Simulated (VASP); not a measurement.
# SrNi2As2 (I4/mmm) in VASP: a series of runs

The runs below take SrNi2As2 through single point, with PBEsol.

Everything below comes from runs of VASP 6.6.1. Logs are shortened: lines on timing, memory, paths and dates and some standing lists are left out, and cuts for length are marked.

## Step 1: The cell of the first run

The structure is tetragonal, space group I4/mmm (No. 139). Conventional cell: a = 3.963 Å, b = 3.963 Å, c = 9.595 Å, α = 90.00°, β = 90.00°, γ = 90.00°. Within 4.0 Å of Sr (site symmetry 4/mmm) lie 10 As at 3.07 to 3.54 Å and 8 Ni at 3.11 Å and 4 Sr at 3.96 Å. Ni (site symmetry -4m2) has 4 As at 2.29 Å and 4 Ni at 2.80 Å and 4 Sr at 3.11 Å within 3.2 Å. Within 3.1 Å of As (site symmetry 4mm) lie 4 Ni at 2.29 Å and 1 As at 2.51 Å and 4 Sr at 3.07 Å.

## Step 2: Single point, PBEsol (15.07 Å³/atom)

The input, INCAR:

```
PREC = Accurate
ENCUT = 520
EDIFF = 1E-7
ISMEAR = 0
SIGMA = 0.1
LREAL = False
LASPH = True
NELM = 80
ALGO = Fast
ISIF = 2
LWAVE = False
LCHARG = False
GGA = PS
NBANDS = 28
```

The input, KPOINTS:

```
Automatic mesh
0
Gamma
  12 12 12
```

The input, POSCAR:

```
SrNi2As2
1.0
   -1.9815554612      1.9815554612      4.7977460591
    1.9815554612     -1.9815554612      4.7977460591
    1.9815554612      1.9815554612     -4.7977460591
Sr Ni As
1 2 2
Direct
    0.0000000000      0.0000000000      0.0000000000
    0.7500000000      0.2500000000      0.5000000000
    0.2500000000      0.7500000000      0.5000000000
    0.6306905176      0.6306905176      0.0000000000
    0.3693094824      0.3693094824      0.0000000000
```

Potentials or basis: VASP PAW PBE potentials, release 64 (Sr_sv, Ni, As).

On the command line:

```
$ cat potpaw_PBE.64/Sr_sv/POTCAR potpaw_PBE.64/Ni/POTCAR potpaw_PBE.64/As/POTCAR > POTCAR
$ mpirun -np 1 vasp_std > vasp.out
```

OUTCAR:

```text
PREC = Accurate
   ENCUT = 520
   EDIFF = 1E-7
   ISMEAR = 0
   LREAL = False
   LASPH = True
   NELM = 80
   ISIF = 2
   GGA = PS

 ion  position               nearest neighbor table
   1  0.000  0.000  0.000-   4 3.07   4 3.07   4 3.07   5 3.07   4 3.07   5 3.07   5 3.07   5 3.07
                             2 3.11   2 3.11   3 3.11   3 3.11   2 3.11   3 3.11   2 3.11   3 3.11
   2  0.750  0.250  0.500-   5 2.29   4 2.29   5 2.29   4 2.29   3 2.80   3 2.80   3 2.80   3 2.80
                             1 3.11   1 3.11   1 3.11   1 3.11
   3  0.250  0.750  0.500-   5 2.29   4 2.29   5 2.29   4 2.29   2 2.80   2 2.80   2 2.80   2 2.80
                             1 3.11   1 3.11   1 3.11   1 3.11
   4  0.631  0.631  0.000-   3 2.29   2 2.29   2 2.29   3 2.29   5 2.51   1 3.07   1 3.07   1 3.07
                             1 3.07   1 3.54
   5  0.369  0.369  0.000-   2 2.29   3 2.29   3 2.29   2 2.29   4 2.51   1 3.07   1 3.07   1 3.07
                             1 3.07   1 3.54

  LATTYP: Found a body centered tetragonal cell.
 ALAT       =     3.9631109224
 C/A-ratio  =     2.4212020067

  Lattice vectors:

 A1 = (  -1.9815554612,   1.9815554612,   4.7977460591)
 A2 = (   1.9815554612,  -1.9815554612,   4.7977460591)
 A3 = (   1.9815554612,   1.9815554612,  -4.7977460591)

Analysis of symmetry for initial positions (statically):
=====================================================================
 Subroutine PRICEL returns:
 Original cell was already a primitive cell.

 Routine SETGRP: Setting up the symmetry group for a
 body centered tetragonal supercell.

 Subroutine GETGRP returns: Found 16 space group operations
 (whereof 16 operations were pure point group operations)
 out of a pool of 16 trial point group operations.

The static configuration has the point symmetry D_4h.

Analysis of symmetry for dynamics (positions and initial velocities):
=====================================================================
 Subroutine PRICEL returns:
 Original cell was already a primitive cell.

 Routine SETGRP: Setting up the symmetry group for a
 body centered tetragonal supercell.

 Subroutine GETGRP returns: Found 16 space group operations
 (whereof 16 operations were pure point group operations)
 out of a pool of 16 trial point group operations.

The dynamic configuration has the point symmetry D_4h.

 Subroutine INISYM returns: Found 16 space group operations
 (whereof 16 operations are pure point group operations),
 and found     1 'primitive' translations

----------------------------------------------------------------------------------------

                                     Primitive cell

  volume of cell :      75.3546

  direct lattice vectors                    reciprocal lattice vectors
    -1.981555461  1.981555461  4.797746059     0.000000000  0.252327028  0.104215603
     1.981555461 -1.981555461  4.797746059     0.252327028  0.000000000  0.104215603
     1.981555461  1.981555461 -4.797746059     0.252327028  0.252327028  0.000000000

  length of vectors
     5.556211960  5.556211960  5.556211960     0.273001504  0.273001504  0.356844305

  position of ions in fractional coordinates (direct lattice)
     0.000000000  0.000000000  0.000000000
     0.750000000  0.250000000  0.500000000
     0.250000000  0.750000000  0.500000000
     0.630690518  0.630690518  0.000000000
     0.369309482  0.369309482  0.000000000

  ion indices of the primitive-cell ions
   primitive index   ion index
                 1           1
                 2           2
                 3           3
                 4           4
                 5           5

----------------------------------------------------------------------------------------

 KPOINTS: Automatic mesh

Automatic generation of k-mesh.
 Grid dimensions read from file:
 generate k-points for:   12   12   12

 Generating k-lattice:

  Cartesian coordinates                     Fractional coordinates (reciprocal lattice)
     0.000000000  0.021027252  0.008684634     0.083333333 -0.000000000  0.000000000
     0.021027252  0.000000000  0.008684634    -0.000000000  0.083333333  0.000000000
     0.021027252  0.021027252  0.000000000     0.000000000  0.000000000  0.083333333

  Length of vectors
     0.022750125  0.022750125  0.029737025

  Shift w.r.t. Gamma in fractional coordinates (k-lattice)
     0.000000000  0.000000000  0.000000000

 Subroutine IBZKPT returns following result:
 ===========================================

 Found    163 irreducible k-points:

 Following reciprocal coordinates:
            Coordinates               Weight
  0.000000  0.000000  0.000000      1.000000
  0.083333 -0.000000  0.000000      8.000000
  0.166667  0.000000  0.000000      8.000000
  0.250000 -0.000000  0.000000      8.000000
  0.333333  0.000000  0.000000      8.000000
  0.416667 -0.000000  0.000000      8.000000
[... 16 lines left out ...]
  0.500000  0.166667 -0.000000     16.000000
 -0.416667  0.166667 -0.000000     16.000000
 [... further k-points ...]
   k-points           NKPTS =    163   k-points in BZ     NKDIM =    163   number of bands    NBANDS=     28
   number of dos      NEDOS =    301   number of ions     NIONS =      5
   total plane-waves  NPLWV =  74088
   dimension x,y,z NGX =    42 NGY =   42 NGZ =   42
   dimension x,y,z NGXF=    84 NGYF=   84 NGZF=   84
   ions per type =               1   2   2
   NGX,Y,Z   is equivalent  to a cutoff of  12.57, 12.57, 12.57 a.u.
   NGXF,Y,Z  is equivalent  to a cutoff of  25.13, 25.13, 25.13 a.u.
 SYSTEM =  unknown system
   PREC   = accura    normal or accurate (medium, high low for compatibility)
   ISTART =      0    job   : 0-new  1-cont  2-samecut
   ICHARG =      2    charge: 1-file 2-atom 10-const
   ISPIN  =      1    spin polarized calculation?
   LNONCOLLINEAR =      F non collinear calculations
   LSORBIT =      F    spin-orbit coupling
   LASPH  =      T    aspherical Exc in radial PAW
   ENCUT  =  520.0 eV  38.22 Ry    6.18 a.u.  10.33 10.33 10.33*2*pi/ulx,y,z
   NELM   =     80;   NELMIN=  2; NELMDL= -5     # of ELM steps
   EDIFF  = 0.1E-06   stopping-criterion for ELM
   LREAL  =      F    real-space projection
   EDIFFG = 0.1E-05   stopping-criterion for IOM
   NSW    =      0    number of steps for IOM
   IBRION =     -1    ionic relax: 0-MD 1-quasi-New 2-CG
   NFREE  =      0    steps in history (QN), initial steepest desc. (CG)
   ISIF   =      2    stress and relaxation
   ISYM   =      2    0-nonsym 1-usesym 2-fastsym
   POTIM  = 0.5000    time-step for ionic-motion
   TEBEG  =    0.0;   TEEND  =   0.0 temperature during run
   PSTRESS=    0.0 pullay stress
   NELECT =      40.0000    total number of electrons
   NUPDOWN=      -1.0000    fix difference up-down
   EMIN   =  10.00;   EMAX   =-10.00  energy-range for DOS
   EFERMI =   0.00;   METHOD = LEGACY
   ISMEAR =     0;   SIGMA  =   0.10  broadening in eV -4-tet -1-fermi 0-gaus
   EFERMI_NEDOS =   21; number of points for ismear=-14 and -15
   IALGO  =     68    algorithm
   IMIX   =      4    mixing-type and parameters
     AMIX     =   0.40;   BMIX     =  1.00
     AMIX_MAG =   1.60;   BMIX_MAG =  1.00
  volume/ion in A,a.u.               =      15.07       101.70
  Fermi-wavevector in a.u.,A,eV,Ry     =   1.325536  2.504900 23.906065  1.757046
  Thomas-Fermi vector in A             =   2.454990
   LORBIT       =      0    0 simple, 1 ext, 2 COOP (PROOUT), +10 PAW based schemes
   GGA     = PS    functional components
   LHFCALC =     F    Hartree Fock is set to
   AEXX    =    0.0000 exact exchange contribution
   IVDW    =     0    specifies the selected vdW correction
   LEPSILON=     F    determine dielectric tensor
   LRPA    =     F    only Hartree local field effects (RPA)
 non-spin polarized calculation
 RMM-DIIS sequential band-by-band and
 Gauss-broadening in eV      SIGMA  =   0.10
  energy-cutoff  :      520.00
  volume of cell :       75.35
 maximum number of plane-waves:      2062
 NGX is ok and might be reduce to    42
   NGX = 21   NGY = 21   NGZ = 21

 number of electron      40.0000009 magnetization

 Free energy of the ion-electron system (eV)
  ---------------------------------------------------
  ext. energy  EPLUGINS =         0.00000000
  ---------------------------------------------------
  free energy    TOTEN  =       -27.41403498 eV

  energy without entropy =      -27.40341596  energy(sigma->0) =      -27.40872547

 E-fermi :   7.7527     XC(G=0): -11.8515

 val. band max:        7.7521507339   @ k =   0.5000   0.5000   0.5000
 cond. band min:       7.7732753116   @ k =   0.5000   0.5000   0.3333
 fundamental gap:      0.0211245777
 Fermi energy:         7.7527031750

 k-point     1 :       0.0000    0.0000    0.0000
  band No.  band energies     occupation
      1     -26.5702      2.00000
      2      -8.8879      2.00000
      3      -8.7564      2.00000
      4      -8.7564      2.00000
      5      -6.2292      2.00000
      6      -2.6679      2.00000
[... 20 lines left out ...]
     27      13.7008      0.00000
     28      15.1889      0.00000

 k-point     2 :       0.0833   -0.0000    0.0000
  band No.  band energies     occupation
      1     -26.5688      2.00000
      2      -8.8878      2.00000
      3      -8.8102      2.00000
      4      -8.7525      2.00000
      5      -6.1275      2.00000
      6      -2.7206      2.00000
[... 20 lines left out ...]
     27      13.6782      0.00000
     28      14.9929      0.00000

 k-point     3 :       0.1667    0.0000    0.0000
  band No.  band energies     occupation
      1     -26.5649      2.00000
      2      -8.9536      2.00000
      3      -8.8761      2.00000
      4      -8.7416      2.00000
      5      -5.8551      2.00000
      6      -2.8639      2.00000
[... 616 lines left out ...]
      3      -8.8333      2.00000
      4      -8.7942      2.00000
      5      -4.6536      2.00000
      6      -3.4673      2.00000
[... 20 lines left out ...]
     27      14.0110      0.00000
     28      14.2062      0.00000

 k-point    24 :      -0.4167    0.1667   -0.0000
  band No.  band energies     occupation
      1     -26.5459      2.00000
      2      -9.2827      2.00000
      3      -8.8280      2.00000
      4      -8.8005      2.00000
      5      -4.8266      2.00000
      6      -3.2839      2.00000
[... 20 lines left out ...]
     27      13.7820      0.00000
     28      14.2571      0.00000

 [... further k-points ...]

------------------------ aborting loop because EDIFF is reached ----------------------------------------

  FORCE on cell =-STRESS in cart. coord.  units (eV):
  Direction    XX          YY          ZZ          XY          YZ          ZX
  --------------------------------------------------------------------------------------
  -------------------------------------------------------------------------------------
  Total        7.4745469      7.4745469      7.4635622      0.0000000      0.0000000      0.0000000
  in kB      158.9226292    158.9226292    158.6890735      0.0000000      0.0000000      0.0000000
  external PRESSURE =     158.8447773 kB  Pullay stress =       0.0000000 kB

 VOLUME and BASIS-vectors are now :
 -----------------------------------------------------------------------------
  energy-cutoff  :      520.00
  volume of cell :       75.35
      direct lattice vectors                 reciprocal lattice vectors
    -1.981555461  1.981555461  4.797746059     0.000000000  0.252327028  0.104215603
     1.981555461 -1.981555461  4.797746059     0.252327028  0.000000000  0.104215603
     1.981555461  1.981555461 -4.797746059     0.252327028  0.252327028  0.000000000

 POSITION                                       TOTAL-FORCE (eV/Angst)
 -----------------------------------------------------------------------------------
      0.00000      0.00000      0.00000        -0.000000     -0.000000      0.000000
      0.00000      1.98156      2.39887        -0.000000     -0.000000      0.000000
      1.98156      0.00000      2.39887        -0.000000     -0.000000     -0.000000
      0.00000      0.00000      6.05179        -0.000000     -0.000000      0.005400
      0.00000      0.00000      3.54371         0.000000      0.000000     -0.005400
 -----------------------------------------------------------------------------------
    total drift:                               -0.000000     -0.000000      0.000000

  FREE ENERGIE OF THE ION-ELECTRON SYSTEM (eV)
  ---------------------------------------------------
  free  energy   TOTEN  =       -27.4140349848 eV

  energy  without entropy=      -27.4034159567  energy(sigma->0) =      -27.40872547
```

It took 35 min on 1 thread of AMD EPYC, shared host; peak memory 0.49 GiB.

What came out:

```
Free energy            : -27.4140 eV
Pressure               : 15.9 GPa
Largest force          : 0.005 eV/Å
Band gap on the k mesh : zero (bands 20 and 21 overlap by 1.81 eV)
```

Forces on the atoms (eV/Å):
```
Sr   0.000  0.000  0.000
Ni   0.000  0.000  0.000
Ni   0.000  0.000  0.000
As   0.000  0.000  0.005
As   0.000  0.000 -0.005
```

Caveat: the cell stands under pressure; the PAW data sets were made with another functional, which shifts forces and pressure a little.

## Step 3: Single point, PBEsol (15.58 Å³/atom)

This run uses another cell than the first one, of 15.58 Å³/atom.

The input, INCAR:

```
PREC     = Accurate       # precision mode
ENCUT    = 520            # plane-wave cutoff, eV
EDIFF    = 1E-6           # SCF threshold, eV
ISMEAR   = 0              # smearing method
SIGMA    = 0.1            # smearing width, eV
LREAL    = False          # projectors in reciprocal space
LASPH    = True           # aspherical terms in the spheres
NELM     = 100            # most SCF steps
ALGO     = Fast           # electronic algorithm
ISIF     = 2              # what is computed and relaxed
LWAVE    = False          # write WAVECAR
LCHARG   = False          # write CHGCAR
GGA      = PS             # functional
NBANDS   = 28             # bands
```

KPOINTS is that of step 2.

The input, POSCAR:

```
SrNi2As2
1.0
   -2.0032896113      2.0032896113      4.8542368656
    2.0032896113     -2.0032896113      4.8542368656
    2.0032896113      2.0032896113     -4.8542368656
Sr Ni As
1 2 2
Direct
    0.0000000000      0.0000000000      0.0000000000
    0.7500000000      0.2500000000      0.5000000000
    0.2500000000      0.7500000000      0.5000000000
    0.6322193518      0.6322193518      0.0000000000
    0.3677806482      0.3677806482      0.0000000000
```

Potentials or basis: VASP PAW PBE potentials, release 64 (Sr_sv, Ni, As).

On the command line:

```
$ cat potpaw_PBE.64/Sr_sv/POTCAR potpaw_PBE.64/Ni/POTCAR potpaw_PBE.64/As/POTCAR > POTCAR
$ mpirun -np 1 vasp_std > vasp.out
```

Wall time 28 min (1 thread of AMD EPYC, shared host); peak memory 0.5 GiB.

The run converged. Its results:

```yaml
Free_energy: -27.6253 eV
Pressure: 10.7 GPa
Largest_force: 0.006 eV/Å
Band_gap_on_the_k_mesh: zero (bands 20 and 21 overlap by 1.82 eV)
```

Forces on the atoms (eV/Å):
```
Sr   0.000  0.000  0.000
Ni   0.000  0.000  0.000
Ni   0.000  0.000  0.000
As   0.000  0.000 -0.006
As   0.000  0.000  0.006
```

Levels at points of the mesh, in eV from the Fermi level:
| k point | band 16 | band 17 | band 18 | band 19 | band 20 | band 21 | band 22 | band 23 | band 24 | band 25 |
| --- | --- | --- | --- | --- | --- | --- | --- | --- | --- | --- |
| (0.00, 0.00, 0.00) | -1.52 | -1.45 | -1.45 | -0.89 | 0.28 | 0.96 | 0.96 | 3.32 | 3.60 | 3.70 |
| (0.50, 0.00, 0.00) | -2.14 | -1.89 | -1.46 | -0.33 | 0.55 | 1.13 | 1.20 | 2.87 | 3.62 | 3.63 |
| (0.50, 0.50, 0.00) | -1.71 | -1.69 | -1.49 | -1.46 | -0.73 | -0.65 | 0.81 | 4.46 | 4.60 | 6.26 |
| (0.50, 0.50, 0.50) | -1.23 | -1.23 | -0.89 | 0.08 | 0.84 | 1.04 | 2.37 | 2.37 | 2.46 | 4.58 |

Caveat: the cell stands under pressure; the PAW data sets were made with another functional, which shifts forces and pressure a little.

## Step 4: Single point, PBEsol (16.10 Å³/atom)

This run uses another cell than the first one, of 16.10 Å³/atom.

The input, INCAR:

```
PREC = Accurate
ENCUT = 520
EDIFF = 1E-6
ISMEAR = 0
SIGMA = 0.1
LREAL = F
LASPH = T
NELM = 100
ALGO = Fast
ISIF = 2
LWAVE = F
LCHARG = F
GGA = PS
NBANDS = 28
```

KPOINTS is that of step 3.

The input, POSCAR:

```
SrNi2As2
1.0
   -2.0233049277      2.0233049277      4.9155512073
    2.0233049277     -2.0233049277      4.9155512073
    2.0233049277      2.0233049277     -4.9155512073
Sr Ni As
1 2 2
Direct
    0.0000000000      0.0000000000      0.0000000000
    0.7500000000      0.2500000000      0.5000000000
    0.2500000000      0.7500000000      0.5000000000
    0.6339175441      0.6339175441      0.0000000000
    0.3660824559      0.3660824559      0.0000000000
```

On the command line:

```
$ cat potpaw_PBE.64/Sr_sv/POTCAR potpaw_PBE.64/Ni/POTCAR potpaw_PBE.64/As/POTCAR > POTCAR
$ mpirun -np 1 vasp_std > vasp.out
```

Run time: 28 min. Hardware: 1 thread of AMD EPYC, shared host; peak memory 0.51 GiB.

It converged, with:

```yaml
Free_energy: -27.7621 eV
Pressure: 6.5 GPa
Largest_force: 0.013 eV/Å
Band_gap_on_the_k_mesh: zero (bands 20 and 21 overlap by 1.83 eV)
```

Forces on the atoms (eV/Å):
```
Sr   0.000  0.000  0.000
Ni   0.000  0.000  0.000
Ni   0.000  0.000  0.000
As   0.000  0.000 -0.013
As   0.000  0.000  0.013
```

Stress tensor (GPa, compression positive):
```
6.55 0.00 0.00
0.00 6.55 0.00
0.00 0.00 6.46
```

Levels at points of the mesh, in eV from the Fermi level:
```csv
k point,band 18,band 19,band 20,band 21,band 22,band 23
"(0.00, 0.00, 0.00)",-1.41,-0.88,0.38,0.98,0.98,3.19
"(0.50, 0.00, 0.00)",-1.42,-0.27,0.53,1.06,1.12,2.74
"(0.50, 0.50, 0.00)",-1.43,-1.42,-0.73,-0.66,0.63,4.29
"(0.50, 0.50, 0.50)",-0.88,0.16,0.84,0.84,2.26,2.26
```

Caveat: the cell stands under pressure; the PAW data sets were made with another functional, which shifts forces and pressure a little. Spin polarisation is off, so any magnetic state and its effect on volume and gap are missing.

[end of part 1 of 2]

The gap in the log of VASP goes by the Fermi energy; the results here count the filled bands.